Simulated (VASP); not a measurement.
# CoB3W3 (Cmcm) in VASP: single point with r2SCAN

Aim: the single point of CoB3W3 with r2SCAN.

Program: VASP 6.6.1. These are calculated values, not measurements. Logs are shortened: lines on timing, memory, paths and dates and some standing lists are left out, and cuts for length are marked.

### 1 The cell of the first run

Symmetry: Cmcm, No. 63, orthorhombic system. Conventional cell: a = 3.166 Å, b = 8.402 Å, c = 10.703 Å, α = 90.00°, β = 90.00°, γ = 90.00°. W (site symmetry m) has 6 B at 2.29 to 2.55 Å and 3 Co at 2.63 to 2.69 Å and 8 W at 2.83 to 3.17 Å within 3.2 Å. Within 3.0 Å of W (site symmetry m2m) lie 7 B at 2.29 to 2.48 Å and 2 Co at 2.68 Å and 6 W at 2.83 to 2.88 Å. B (site symmetry m) has 1 B at 1.74 Å and 2 Co at 2.14 Å and 4 W at 2.29 Å within 2.3 Å. B (site symmetry m2m) has 2 B at 1.74 Å and 7 W at 2.32 to 2.48 Å within 2.5 Å. Co (site symmetry 2/m) has 4 B at 2.14 Å and 8 W at 2.63 to 2.69 Å within 2.8 Å.

### 2 Single point, r2SCAN

POSCAR reads:

```
CoB3W3
1.0
    1.5827931900      4.2011611200      0.0000000000
    1.5827931900     -4.2011611200      0.0000000000
    0.0000000000      0.0000000000    -10.7029343400
W B Co
6 6 2
Direct
    0.2101000000      0.7899000000      0.8936000000
    0.7899000000      0.2101000000      0.3936000000
    0.7899000000      0.2101000000      0.1064000000
    0.2101000000      0.7899000000      0.6064000000
    0.5000000000      0.5000000000      0.7500000000
    0.5000000000      0.5000000000      0.2500000000
    0.9071000000      0.0929000000      0.8864000000
    0.0929000000      0.9071000000      0.3864000000
    0.0929000000      0.9071000000      0.1136000000
    0.9071000000      0.0929000000      0.6136000000
    0.7953000000      0.2047000000      0.7500000000
    0.2047000000      0.7953000000      0.2500000000
    0.5000000000      0.5000000000      0.0000000000
    0.5000000000      0.5000000000      0.5000000000
```

INCAR.step1 reads:

```
SYSTEM = CoB3W3
PREC = Accurate
ENCUT = 520
ISMEAR = -1
SIGMA = 0.141
LREAL = .FALSE.
LASPH = .TRUE.
NELM = 60
NBANDS = 73
GGA = PE
ALGO = Normal
EDIFF = 1E-4
LWAVE = .TRUE.
LCHARG = .FALSE.
```

INCAR.step2 reads:

```
SYSTEM = CoB3W3
PREC = Accurate
ENCUT = 520
EDIFF = 1E-6
ISMEAR = -1
SIGMA = 0.141
LREAL = .FALSE.
LASPH = .TRUE.
NELM = 60
ALGO = Normal
ISIF = 2
LWAVE = .FALSE.
LCHARG = .FALSE.
METAGGA = R2SCAN
LMIXTAU = .TRUE.
NBANDS = 73
ISTART = 1
```

KPOINTS reads:

```
regular mesh
0
G
  8 8 3
  0 0 0
```

Potentials or basis: VASP PAW PBE potentials, release 64 (W_sv, B, Co).

The run is started by

```bash
cat potpaw_PBE.64/W_sv/POTCAR potpaw_PBE.64/B/POTCAR potpaw_PBE.64/Co/POTCAR > POTCAR
cp INCAR.step1 INCAR
mpirun -np 1 vasp_std > vasp.out
cp INCAR.step2 INCAR
mpirun -np 1 vasp_std > vasp.out
```

OUTCAR:

```text
SYSTEM = CoB3W3
   PREC = Accurate
   ENCUT = 520
   EDIFF = 1E-6
   ISMEAR = -1
   LREAL = .FALSE.
   LASPH = .TRUE.
   NELM = 60
   ISIF = 2
   METAGGA = R2SCAN
   ISTART = 1

 ion  position               nearest neighbor table
   1  0.210  0.790  0.894-   7 2.29   7 2.29  11 2.32  11 2.32   7 2.55   9 2.55  13 2.63  13 2.63
                            13 2.69   5 2.83   5 2.83   3 2.85   3 2.85   5 2.88   4 3.07
   2  0.790  0.210  0.394-   8 2.29   8 2.29  12 2.32  12 2.32   8 2.55  10 2.55  14 2.63  14 2.63
                            14 2.69   6 2.83   6 2.83   4 2.85   4 2.85   6 2.88   3 3.07
   3  0.790  0.210  0.106-   9 2.29   9 2.29  12 2.32  12 2.32   9 2.55   7 2.55  13 2.63  13 2.63
                            13 2.69   6 2.83   6 2.83   1 2.85   1 2.85   6 2.88   2 3.07
   4  0.210  0.790  0.606-  10 2.29  10 2.29  11 2.32  11 2.32  10 2.55   8 2.55  14 2.63  14 2.63
                            14 2.69   5 2.83   5 2.83   2 2.85   2 2.85   5 2.88   1 3.07
   5  0.500  0.500  0.750-   7 2.29  10 2.29   7 2.29  10 2.29  11 2.34  11 2.34  11 2.48  14 2.68
                            13 2.68   4 2.83   1 2.83   4 2.83   1 2.83   1 2.88   4 2.88
   6  0.500  0.500  0.250-   8 2.29   9 2.29   8 2.29   9 2.29  12 2.34  12 2.34  12 2.48  14 2.68
                            13 2.68   2 2.83   3 2.83   2 2.83   3 2.83   2 2.88   3 2.88
   7  0.907  0.093  0.886-  11 1.74  13 2.14  13 2.14   5 2.29   5 2.29   1 2.29   1 2.29   1 2.55
                             3 2.55
   8  0.093  0.907  0.386-  12 1.74  14 2.14  14 2.14   6 2.29   6 2.29   2 2.29   2 2.29   2 2.55
                             4 2.55
   9  0.093  0.907  0.114-  12 1.74  13 2.14  13 2.14   6 2.29   6 2.29   3 2.29   3 2.29   3 2.55
                             1 2.55
  10  0.907  0.093  0.614-  11 1.74  14 2.14  14 2.14   5 2.29   5 2.29   4 2.29   4 2.29   4 2.55
                             2 2.55
  11  0.795  0.205  0.750-   7 1.74  10 1.74   1 2.32   4 2.32   1 2.32   4 2.32   5 2.34   5 2.34
                             5 2.48
  12  0.205  0.795  0.250-   8 1.74   9 1.74   2 2.32   3 2.32   2 2.32   3 2.32   6 2.34   6 2.34
                             6 2.48
  13  0.500  0.500  0.000-   9 2.14   7 2.14   9 2.14   7 2.14   1 2.63   3 2.63   3 2.63   1 2.63
                             5 2.68   6 2.68   1 2.69   3 2.69
  14  0.500  0.500  0.500-   8 2.14  10 2.14   8 2.14  10 2.14   4 2.63   2 2.63   2 2.63   4 2.63
                             5 2.68   6 2.68   2 2.69   4 2.69

  LATTYP: Found a base centered orthorhombic cell.
 ALAT       =     3.1655863800
 B/A-ratio  =     2.6542704041
 C/A-ratio  =     3.3810274165

  Lattice vectors:

 A1 = (   1.5827931900,   4.2011611200,   0.0000000000)
 A2 = (   1.5827931900,  -4.2011611200,   0.0000000000)
 A3 = (   0.0000000000,   0.0000000000, -10.7029343400)

Analysis of symmetry for initial positions (statically):
=====================================================================
 Subroutine PRICEL returns:
 Original cell was already a primitive cell.

 Routine SETGRP: Setting up the symmetry group for a
 base centered orthorhombic supercell.

 Subroutine GETGRP returns: Found  8 space group operations
 (whereof  4 operations were pure point group operations)
 out of a pool of  8 trial point group operations.

The static configuration has the point symmetry C_2h.
 The point group associated with its full space group is D_2h.

Analysis of symmetry for dynamics (positions and initial velocities):
=====================================================================
 Subroutine PRICEL returns:
 Original cell was already a primitive cell.

 Routine SETGRP: Setting up the symmetry group for a
 base centered orthorhombic supercell.

 Subroutine GETGRP returns: Found  8 space group operations
 (whereof  4 operations were pure point group operations)
 out of a pool of  8 trial point group operations.

The dynamic configuration has the point symmetry C_2h.
 The point group associated with its full space group is D_2h.

 Subroutine INISYM returns: Found  8 space group operations
 (whereof  4 operations are pure point group operations),
 and found     1 'primitive' translations

----------------------------------------------------------------------------------------

                                     Primitive cell

  volume of cell :     142.3398

  direct lattice vectors                    reciprocal lattice vectors
     1.582793190  4.201161120  0.000000000     0.315897240  0.119014717  0.000000000
     1.582793190 -4.201161120  0.000000000     0.315897240 -0.119014717  0.000000000
     0.000000000  0.000000000-10.702934340     0.000000000  0.000000000 -0.093432321

[... 59 lines left out ...]

 Found     42 irreducible k-points:

 Following reciprocal coordinates:
            Coordinates               Weight
  0.000000  0.000000  0.000000      1.000000
  0.125000  0.000000  0.000000      4.000000
  0.250000  0.000000  0.000000      4.000000
  0.375000  0.000000  0.000000      4.000000
  0.500000  0.000000  0.000000      2.000000
  0.125000  0.125000  0.000000      2.000000
[... 16 lines left out ...]
  0.125000  0.000000  0.333333      8.000000
  0.250000  0.000000  0.333333      8.000000
 [... further k-points ...]
   k-points           NKPTS =     42   k-points in BZ     NKDIM =     42   number of bands    NBANDS=     73
   number of dos      NEDOS =    301   number of ions     NIONS =     14
   total plane-waves  NPLWV = 103680
   dimension x,y,z NGX =    36 NGY =   36 NGZ =   80
   dimension x,y,z NGXF=    72 NGYF=   72 NGZF=  160
   ions per type =               6   6   2
   NGX,Y,Z   is equivalent  to a cutoff of  13.33, 13.33, 12.43 a.u.
   NGXF,Y,Z  is equivalent  to a cutoff of  26.66, 26.66, 24.85 a.u.
 SYSTEM =  CoB3W3
   PREC   = accura    normal or accurate (medium, high low for compatibility)
   ISTART =      1    job   : 0-new  1-cont  2-samecut
   ICHARG =      0    charge: 1-file 2-atom 10-const
   ISPIN  =      1    spin polarized calculation?
   LNONCOLLINEAR =      F non collinear calculations
   LSORBIT =      F    spin-orbit coupling
   LASPH  =      T    aspherical Exc in radial PAW
   ENCUT  =  520.0 eV  38.22 Ry    6.18 a.u.   8.35  8.35 19.90*2*pi/ulx,y,z
   NELM   =     60;   NELMIN=  2; NELMDL=  0     # of ELM steps
   EDIFF  = 0.1E-05   stopping-criterion for ELM
   LREAL  =      F    real-space projection
   EDIFFG = 0.1E-04   stopping-criterion for IOM
   NSW    =      0    number of steps for IOM
   IBRION =     -1    ionic relax: 0-MD 1-quasi-New 2-CG
   NFREE  =      0    steps in history (QN), initial steepest desc. (CG)
   ISIF   =      2    stress and relaxation
   ISYM   =      2    0-nonsym 1-usesym 2-fastsym
   POTIM  = 0.5000    time-step for ionic-motion
   TEBEG  =    0.0;   TEEND  =   0.0 temperature during run
   PSTRESS=    0.0 pullay stress
   NELECT =     120.0000    total number of electrons
   NUPDOWN=      -1.0000    fix difference up-down
   EMIN   =  10.00;   EMAX   =-10.00  energy-range for DOS
   EFERMI =   0.00;   METHOD = LEGACY
   ISMEAR =    -1;   SIGMA  =   0.14  broadening in eV -4-tet -1-fermi 0-gaus
   EFERMI_NEDOS =   21; number of points for ismear=-14 and -15
   IALGO  =     38    algorithm
   IMIX   =      4    mixing-type and parameters
     AMIX     =   0.40;   BMIX     =  1.00
     AMIX_MAG =   1.60;   BMIX_MAG =  1.00
  volume/ion in A,a.u.               =      10.17        68.61
  Fermi-wavevector in a.u.,A,eV,Ry     =   1.546535  2.922528 32.542019  2.391771
  Thomas-Fermi vector in A             =   2.651757
   LORBIT       =      0    0 simple, 1 ext, 2 COOP (PROOUT), +10 PAW based schemes
   METAGGA = R2SCAN    functional components
   LHFCALC =     F    Hartree Fock is set to
   AEXX    =    0.0000 exact exchange contribution
   IVDW    =     0    specifies the selected vdW correction
   LEPSILON=     F    determine dielectric tensor
   LRPA    =     F    only Hartree local field effects (RPA)
 non-spin polarized calculation
  energy-cutoff  :      520.00
  volume of cell :      142.34
 maximum number of plane-waves:      3862
 NGX is ok and might be reduce to    36
   NGX = 17   NGY = 17   NGZ = 39

 number of electron     119.9999980 magnetization

 Free energy of the ion-electron system (eV)
  ---------------------------------------------------
  ext. energy  EPLUGINS =         0.00000000
  ---------------------------------------------------
  free energy    TOTEN  =      -384.03812030 eV

  energy without entropy =     -383.65578641  energy(sigma->0) =     -383.84695335

 E-fermi :  11.8992     XC(G=0): -15.1183

 val. band max:       11.8923647658   @ k =   0.1250   0.1250   0.0000
 cond. band min:      11.8992822816   @ k =   0.5000   0.0000   0.3333
 fundamental gap:      0.0069175158
 Fermi energy:        11.8991993221

 k-point     1 :       0.0000    0.0000    0.0000
  band No.  band energies     occupation
      1     -64.5768      2.00000
      2     -64.5548      2.00000
      3     -64.5356      2.00000
      4     -64.4953      2.00000
      5     -64.4808      2.00000
      6     -64.4626      2.00000
[... 1789 lines left out ...]
     71      15.6117      0.00000
     72      16.0108      0.00000

 [... further k-points ...]

 [bands above 72 left out]

------------------------ aborting loop because EDIFF is reached ----------------------------------------

  FORCE on cell =-STRESS in cart. coord.  units (eV):
  Direction    XX          YY          ZZ          XY          YZ          ZX
  --------------------------------------------------------------------------------------
  -------------------------------------------------------------------------------------
  Total        1.4810178      4.8853507      6.2204066      0.0000000      0.0000000      0.0000000
  in kB       16.6703409     54.9895239     70.0169172      0.0000000      0.0000000      0.0000000
  external PRESSURE =      47.2255940 kB  Pullay stress =       0.0000000 kB

 VOLUME and BASIS-vectors are now :
 -----------------------------------------------------------------------------
  energy-cutoff  :      520.00
  volume of cell :      142.34
      direct lattice vectors                 reciprocal lattice vectors
     1.582793190  4.201161120  0.000000000     0.315897240  0.119014717  0.000000000
     1.582793190 -4.201161120  0.000000000     0.315897240 -0.119014717  0.000000000
     0.000000000  0.000000000-10.702934340     0.000000000  0.000000000 -0.093432321

 POSITION                                       TOTAL-FORCE (eV/Angst)
 -----------------------------------------------------------------------------------
      1.58279     -2.43583     -9.56414         0.000000     -0.030650      0.012384
      1.58279      2.43583     -4.21267         0.000000      0.030650      0.012384
      1.58279      2.43583     -1.13879         0.000000      0.030650     -0.012384
      1.58279     -2.43583     -6.49026         0.000000     -0.030650     -0.012384
      1.58279      0.00000     -8.02720         0.000000     -0.117348      0.000000
      1.58279      0.00000     -2.67573         0.000000      0.117348     -0.000000
      1.58279      3.42059     -9.48708         0.000000      0.953712     -2.082978
      1.58279     -3.42059     -4.13561         0.000000     -0.953712     -2.082978
      1.58279     -3.42059     -1.21585         0.000000     -0.953712      2.082978
      1.58279      3.42059     -6.56732         0.000000      0.953712      2.082978
      1.58279      2.48121     -8.02720         0.000000     -1.109637     -0.000000
      1.58279     -2.48121     -2.67573         0.000000      1.109637     -0.000000
      1.58279      0.00000      0.00000         0.000000     -0.000000      0.000000
      1.58279      0.00000     -5.35147        -0.000000     -0.000000      0.000000
 -----------------------------------------------------------------------------------
    total drift:                                0.000000      0.000000      0.000000

  FREE ENERGIE OF THE ION-ELECTRON SYSTEM (eV)
  ---------------------------------------------------
  free  energy   TOTEN  =      -384.0381202997 eV

  energy  without entropy=     -383.6557864072  energy(sigma->0) =     -383.84695335
```

Wall time 33 min (1 thread of Oxide Virtual Turin-like, shared host); peak memory 0.53 GiB.

Results:

```yaml
Free_energy: -384.0381 eV
Pressure: 4.7 GPa
Largest_force: 2.291 eV/Å
Band_gap_on_the_k_mesh: zero (bands 60 and 61 overlap by 0.48 eV)
```

Forces on the atoms (eV/Å):
```
W    0.000 -0.031  0.012
W    0.000  0.031  0.012
W    0.000  0.031 -0.012
W    0.000 -0.031 -0.012
W    0.000 -0.117  0.000
W    0.000  0.117  0.000
B    0.000  0.954 -2.083
B    0.000 -0.954 -2.083
B    0.000 -0.954  2.083
B    0.000  0.954  2.083
B    0.000 -1.110  0.000
B    0.000  1.110  0.000
Co   0.000  0.000  0.000
Co   0.000  0.000  0.000
```

Stress tensor (GPa, compression positive):
```
1.67 0.00 0.00
0.00 5.50 0.00
0.00 0.00 7.00
```

Caveat: the stress differs along the axes, from 2 to 7 GPa; the PAW data sets were made with another functional, which shifts forces and pressure a little; spin-orbit coupling is left out, which moves the levels of the heavy elements; the run has no spin polarisation. Spin polarisation is off, so any magnetic state and its effect on volume and gap are missing.
